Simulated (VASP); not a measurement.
Wanted: the native input for a VASP 6.6.1 run.

```yaml
Task: single point
Functional: PBEsol
Potentials_or_basis: VASP PAW PBE potentials, release 64 (V_sv, Mo_sv)
Cutoff: 520 eV
k_mesh: 14 × 14 × 9
Occupations: fermi-dirac, width 0.05 eV
Spin: no spin polarisation
Dipole_correction: no
Further_INCAR_settings: ALGO = Normal; EDIFF = 1e-07; NBANDS = 20
```

The structure of VMo lies in POSCAR:

```
VMo
1.0
    1.3967095646     -2.0206635899      0.0000000000
    1.3967095646      2.0206635899      0.0000000000
    0.0000000000      0.0000000000      3.8423129708
V Mo
1 1
Direct
    0.5000000000      0.5000000000      0.5000000000
    0.0000000000      0.0000000000      0.0000000000
```

One way to write it, as run:

INCAR

```
ALGO     = Normal         # electronic algorithm
EDIFF    = 1E-7           # SCF threshold, eV
ENCUT    = 520            # plane-wave cutoff, eV
GGA      = PS             # functional
ISIF     = 2              # what is computed and relaxed
ISMEAR   = -1             # smearing method
LASPH    = True           # aspherical terms in the spheres
LCHARG   = False          # write CHGCAR
LREAL    = False          # projectors in reciprocal space
LWAVE    = False          # write WAVECAR
NBANDS   = 20             # bands
NELM     = 100            # most SCF steps
PREC     = Accurate       # precision mode
SIGMA    = 0.05           # smearing width, eV
```

KPOINTS

```
k-points
0
Gamma
  14 14 9
```

Potentials or basis: VASP PAW PBE potentials, release 64 (V_sv, Mo_sv).

Command:

```bash
$ cat potpaw_PBE.64/V_sv/POTCAR potpaw_PBE.64/Mo_sv/POTCAR > POTCAR
$ mpirun -np 1 vasp_std > vasp.out
```

It gave:

```yaml
Pressure: 107.8 GPa
Band_gap_on_the_k_mesh: zero (an odd number of electrons rules out a gap without spin polarisation)
```

Caveat: the cell stands under pressure; the PAW data sets were made with another functional, which shifts forces and pressure a little.

Run time: 89 s on 1 thread of Oxide Virtual Turin-like Processor, on a shared host, peak memory 0.2 GiB.
